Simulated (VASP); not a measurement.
VRu:

```xyz
2
Lattice="2.9900 0.0000 0.0000 0.0000 2.9900 0.0000 0.0000 0.0000 2.9900" Properties=species:S:1:pos:R:3 pbc="T T T"
Ru    0.0000    0.0000    0.0000
V     1.4950    1.4950    1.4950
```

- Program: VASP 6.6.1
- Task: relaxation of cell and atoms
- Functional: PBE
- Potentials or basis: VASP PAW PBE potentials, release 64 (Ru_pv, V_sv)
- Cutoff: 600 eV
- k mesh: 7 × 7 × 7
- Occupations: fermi-dirac, width 0.05 eV
- Spin: collinear spin, ferromagnetic start
- Starting moments: [1.0, 2.0] μB
- Hubbard terms: Ru d U = 5 eV, V d U = 5 eV

At the start: pressure 28.3 GPa; volume 13.37 Å³/atom.

**Question.** How do energy, volume and symmetry change on relaxing?

**Answer.** Over 5 steps the energy falls by 179.2 meV/atom and the volume is 15.70 Å³/atom (+17.5 %); space group Pm-3m (No. 221, to 0.05 Å); moment 1.00 μB per cell.

The path:
| step | energy change (eV) | largest force (eV/Å) | pressure (GPa) | volume (Å³) |
| --- | --- | --- | --- | --- |
| 1 | 0.0000 | 0.0000 | 28.32 | 26.73 |
| 2 | -0.1640 | 0.0000 | -9.80 | 36.95 |
| 3 | -0.3530 | 0.0000 | -1.00 | 31.72 |
| 4 | -0.3543 | 0.0000 | -0.24 | 31.51 |
| 5 | -0.3585 | 0.0000 | -0.10 | 31.41 |

Final structure:
```
Ru V
1.0
     3.15510    0.00000    0.00000
     0.00000    3.15510    0.00000
     0.00000    0.00000    3.15510
Ru V
1 1
Direct
  0.00000 0.00000 0.00000
  0.50000 0.50000 0.50000
```

Caveat: the volume moved by over 15 % at a fixed basis, so the end points are rough; the U is typed as a test and isn't derived for this compound.

The PBE+U cell relaxation behind this (2 atoms in its input) took 10 min (wall time) on one MPI rank of AMD EPYC 7R43 (Zen 3). The command was `mpirun -np 1 vasp_std > vasp.out`. The host was shared with other jobs.
